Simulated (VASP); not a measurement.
# Sb3Au (P4/mmm) in VASP: single point with PBEsol

Aim: the single point of Sb3Au with PBEsol.

All numbers are computed with VASP 6.6.1; they aren't measurements. Logs are shortened: lines on timing, memory, paths and dates and some standing lists are left out, and cuts for length are marked.

**1. The cell of the first run**

Symmetry: P4/mmm, No. 123, tetragonal system. The conventional cell has a = 3.063 Å, b = 3.063 Å, c = 11.815 Å, α = 90.00°, β = 90.00°, γ = 90.00°. Sb (site symmetry 4mm) has 1 Au at 2.73 Å and 5 Sb at 3.06 to 3.18 Å within 3.6 Å. Within 4.0 Å of Sb (site symmetry 4/mmm) lie 6 Sb at 3.06 to 3.18 Å. Au (site symmetry 4/mmm) has 2 Sb at 2.73 Å and 4 Au at 3.06 Å within 3.6 Å.

**2. Single point, PBEsol**

File INCAR:

```
SYSTEM = Sb3Au
PREC = Accurate
ENCUT = 520
EDIFF = 1E-7
ISMEAR = 0
SIGMA = 0.05
LREAL = .FALSE.
LASPH = .TRUE.
NELM = 100
ALGO = Normal
ISIF = 2
LWAVE = .FALSE.
LCHARG = .FALSE.
GGA = PS
NBANDS = 21
```

File KPOINTS:

```
Automatic mesh
0
G
  14 14 4
  0 0 0
```

File POSCAR:

```
Sb3Au
1.0
    3.0631950000      0.0000000000      0.0000000000
    0.0000000000      3.0631950000      0.0000000000
    0.0000000000      0.0000000000     11.8151350000
Sb Au
3 1
Direct
    0.0000000000      0.0000000000      0.2312210000
    0.0000000000      0.0000000000      0.5000000000
    0.0000000000      0.0000000000      0.7687790000
    0.0000000000      0.0000000000      0.0000000000
```

Potentials or basis: VASP PAW PBE potentials, release 64 (Sb, Au).

Started as:

```sh
cat potpaw_PBE.64/Sb/POTCAR potpaw_PBE.64/Au/POTCAR > POTCAR
mpirun -np 1 vasp_std > vasp.out
```

OUTCAR:

```text
SYSTEM = Sb3Au
   PREC = Accurate
   ENCUT = 520
   EDIFF = 1E-7
   ISMEAR = 0
   LREAL = .FALSE.
   LASPH = .TRUE.
   NELM = 100
   ISIF = 2
   GGA = PS

 ion  position               nearest neighbor table
   1  0.000  0.000  0.231-   4 2.73   2 3.18
   2  0.000  0.000  0.500-   1 3.18   3 3.18
   3  0.000  0.000  0.769-   4 2.73   2 3.18
   4  0.000  0.000  0.000-   1 2.73   3 2.73

  LATTYP: Found a simple tetragonal cell.
 ALAT       =     3.0631950000
 C/A-ratio  =     3.8571279334

  Lattice vectors:

 A1 = (   3.0631950000,   0.0000000000,   0.0000000000)
 A2 = (   0.0000000000,   3.0631950000,   0.0000000000)
 A3 = (   0.0000000000,   0.0000000000,  11.8151350000)

Analysis of symmetry for initial positions (statically):
=====================================================================
 Subroutine PRICEL returns:
 Original cell was already a primitive cell.

 Routine SETGRP: Setting up the symmetry group for a
 simple tetragonal supercell.

 Subroutine GETGRP returns: Found 16 space group operations
 (whereof 16 operations were pure point group operations)
 out of a pool of 16 trial point group operations.

The static configuration has the point symmetry D_4h.

Analysis of symmetry for dynamics (positions and initial velocities):
=====================================================================
 Subroutine PRICEL returns:
 Original cell was already a primitive cell.

 Routine SETGRP: Setting up the symmetry group for a
 simple tetragonal supercell.

 Subroutine GETGRP returns: Found 16 space group operations
 (whereof 16 operations were pure point group operations)
 out of a pool of 16 trial point group operations.

The dynamic configuration has the point symmetry D_4h.

 Subroutine INISYM returns: Found 16 space group operations
 (whereof 16 operations are pure point group operations),
 and found     1 'primitive' translations

----------------------------------------------------------------------------------------

                                     Primitive cell

  volume of cell :     110.8633

  direct lattice vectors                    reciprocal lattice vectors
[... 81 lines left out ...]
 SYSTEM =  Sb3Au
   PREC   = accura    normal or accurate (medium, high low for compatibility)
   ISTART =      0    job   : 0-new  1-cont  2-samecut
   ICHARG =      2    charge: 1-file 2-atom 10-const
   ISPIN  =      1    spin polarized calculation?
   LNONCOLLINEAR =      F non collinear calculations
   LSORBIT =      F    spin-orbit coupling
   LASPH  =      T    aspherical Exc in radial PAW
   ENCUT  =  520.0 eV  38.22 Ry    6.18 a.u.   5.70  5.70 21.97*2*pi/ulx,y,z
   NELM   =    100;   NELMIN=  2; NELMDL= -5     # of ELM steps
   EDIFF  = 0.1E-06   stopping-criterion for ELM
   LREAL  =      F    real-space projection
   EDIFFG = 0.1E-05   stopping-criterion for IOM
   NSW    =      0    number of steps for IOM
   IBRION =     -1    ionic relax: 0-MD 1-quasi-New 2-CG
   NFREE  =      0    steps in history (QN), initial steepest desc. (CG)
   ISIF   =      2    stress and relaxation
   ISYM   =      2    0-nonsym 1-usesym 2-fastsym
   POTIM  = 0.5000    time-step for ionic-motion
   TEBEG  =    0.0;   TEEND  =   0.0 temperature during run
   PSTRESS=    0.0 pullay stress
   NELECT =      26.0000    total number of electrons
   NUPDOWN=      -1.0000    fix difference up-down
   EMIN   =  10.00;   EMAX   =-10.00  energy-range for DOS
   EFERMI =   0.00;   METHOD = LEGACY
   ISMEAR =     0;   SIGMA  =   0.05  broadening in eV -4-tet -1-fermi 0-gaus
   EFERMI_NEDOS =   21; number of points for ismear=-14 and -15
   IALGO  =     38    algorithm
   IMIX   =      4    mixing-type and parameters
     AMIX     =   0.40;   BMIX     =  1.00
     AMIX_MAG =   1.60;   BMIX_MAG =  1.00
  volume/ion in A,a.u.               =      27.72       187.04
  Fermi-wavevector in a.u.,A,eV,Ry     =   1.009570  1.907811 13.867499  1.019232
  Thomas-Fermi vector in A             =   2.142507
   LORBIT       =      0    0 simple, 1 ext, 2 COOP (PROOUT), +10 PAW based schemes
   GGA     = PS    functional components
   LHFCALC =     F    Hartree Fock is set to
   AEXX    =    0.0000 exact exchange contribution
   IVDW    =     0    specifies the selected vdW correction
   LEPSILON=     F    determine dielectric tensor
   LRPA    =     F    only Hartree local field effects (RPA)
 non-spin polarized calculation
 Gauss-broadening in eV      SIGMA  =   0.05
  energy-cutoff  :      520.00
  volume of cell :      110.86
 maximum number of plane-waves:      3020
 NGX is ok and might be reduce to    24
   NGX = 11   NGY = 11   NGZ = 43

 number of electron      25.9999998 magnetization

 Free energy of the ion-electron system (eV)
  ---------------------------------------------------
  ext. energy  EPLUGINS =         0.00000000
  ---------------------------------------------------
  free energy    TOTEN  =       -17.22862105 eV

  energy without entropy =      -17.22584324  energy(sigma->0) =      -17.22723214

 E-fermi :   6.6532     XC(G=0): -10.0701

 val. band max:        6.6470928189   @ k =   0.2143   0.0000   0.5000
 cond. band min:       6.6595381610   @ k =   0.5000   0.3571   0.2500
 fundamental gap:      0.0124453421
 Fermi energy:         6.6531859500

 k-point     1 :       0.0000    0.0000    0.0000
  band No.  band energies     occupation
      1      -5.5044      2.00000
      2      -4.8446      2.00000
      3      -4.1501      2.00000
      4       1.0449      2.00000
      5       1.8105      2.00000
      6       1.9151      2.00000
[... 565 lines left out ...]
     20      11.6119      0.00000
     21      14.2885      0.00000

 [... further k-points ...]
[... 5 lines left out ...]
  --------------------------------------------------------------------------------------
  -------------------------------------------------------------------------------------
  Total       -1.7550524     -1.7550524     -3.3906116      0.0000000     -0.0000000      0.0000000
  in kB      -25.3637046    -25.3637046    -49.0005157      0.0000000     -0.0000000      0.0000000
  external PRESSURE =     -33.2426416 kB  Pullay stress =       0.0000000 kB

 VOLUME and BASIS-vectors are now :
 -----------------------------------------------------------------------------
  energy-cutoff  :      520.00
  volume of cell :      110.86
      direct lattice vectors                 reciprocal lattice vectors
     3.063195000  0.000000000  0.000000000     0.326456527  0.000000000  0.000000000
     0.000000000  3.063195000  0.000000000     0.000000000  0.326456527  0.000000000
     0.000000000  0.000000000 11.815135000     0.000000000  0.000000000  0.084637205

 POSITION                                       TOTAL-FORCE (eV/Angst)
 -----------------------------------------------------------------------------------
      0.00000      0.00000      2.73191         0.000000      0.000000     -0.085471
      0.00000      0.00000      5.90757         0.000000     -0.000000      0.000000
      0.00000      0.00000      9.08323         0.000000      0.000000      0.085471
      0.00000      0.00000      0.00000         0.000000     -0.000000      0.000000
 -----------------------------------------------------------------------------------
    total drift:                                0.000000     -0.000000     -0.000000

  FREE ENERGIE OF THE ION-ELECTRON SYSTEM (eV)
  ---------------------------------------------------
  free  energy   TOTEN  =       -17.2286210459 eV

  energy  without entropy=      -17.2258432435  energy(sigma->0) =      -17.22723214
```

OSZICAR:

```text
N       E                     dE             d eps       ncg     rms          rms(c)
DAV:   1     0.128595345706E+03    0.12860E+03   -0.98035E+03  4536   0.102E+03
DAV:   2    -0.102501725315E+02   -0.13885E+03   -0.13301E+03  5436   0.186E+02
DAV:   3    -0.175515445820E+02   -0.73014E+01   -0.71410E+01  5623   0.450E+01
DAV:   4    -0.176398313866E+02   -0.88287E-01   -0.87896E-01  5135   0.525E+00
DAV:   5    -0.176409300709E+02   -0.10987E-02   -0.10984E-02  5401   0.671E-01    0.609E+00
DAV:   6    -0.173351518891E+02    0.30578E+00   -0.32180E+00  5013   0.131E+01    0.493E+00
DAV:   7    -0.172419209580E+02    0.93231E-01   -0.38322E-01  4942   0.447E+00    0.295E+00
DAV:   8    -0.172344923616E+02    0.74286E-02   -0.11270E-01  4942   0.198E+00    0.499E-01
DAV:   9    -0.172286521298E+02    0.58402E-02   -0.28385E-02  5006   0.123E+00    0.195E-01
DAV:  10    -0.172286500945E+02    0.20353E-05   -0.21536E-03  5110   0.259E-01    0.162E-01
DAV:  11    -0.172286355048E+02    0.14590E-04   -0.48956E-04  5167   0.156E-01    0.358E-02
DAV:  12    -0.172286218029E+02    0.13702E-04   -0.44023E-05  5174   0.421E-02    0.148E-02
DAV:  13    -0.172286210473E+02    0.75563E-06   -0.22000E-05  5177   0.333E-02    0.415E-03
DAV:  14    -0.172286210323E+02    0.14970E-07   -0.17851E-06  5147   0.991E-03    0.281E-03
DAV:  15    -0.172286210459E+02   -0.13546E-07   -0.99419E-08  3344   0.224E-03
   1 F= -.17228621E+02 E0= -.17227232E+02  d E =-.277780E-02
```

stdout:

```text
POSCAR found type information on POSCAR SbAu
 POSCAR found :  2 types and       4 ions
 scaLAPACK will be used
 -----------------------------------------------------------------------------
|                                                                             |
|                                                                             |
|     You enforced a specific xc type in the INCAR file but a different       |
|     I HOPE YOU KNOW WHAT YOU ARE DOING!                                     |
|                                                                             |
 -----------------------------------------------------------------------------

 LDA part: xc-table for (Slater+PW92), standard interpolation
 POSCAR, INCAR and KPOINTS ok, starting setup
 FFT: planning ... GRIDC
 FFT: planning ... GRID_SOFT
 FFT: planning ... GRID
 WAVECAR not read
 entering main loop
```

Run time: 3.3 min. Hardware: 1 thread of AMD EPYC 7R13 (Zen 3), shared host; peak memory 0.35 GiB.

Results:

```
Free energy            : -17.2286 eV
Pressure               : -3.3 GPa
Largest force          : 0.085 eV/Å
Band gap on the k mesh : zero (bands 13 and 14 overlap by 5.50 eV)
```

Forces on the atoms (eV/Å):
```
Sb   0.000  0.000 -0.085
Sb   0.000  0.000  0.000
Sb   0.000  0.000  0.085
Au   0.000  0.000  0.000
```

Caveat: the cell stands under tension; the PAW data sets were made with another functional, which shifts forces and pressure a little; spin-orbit coupling is left out, which moves the levels of the heavy elements.
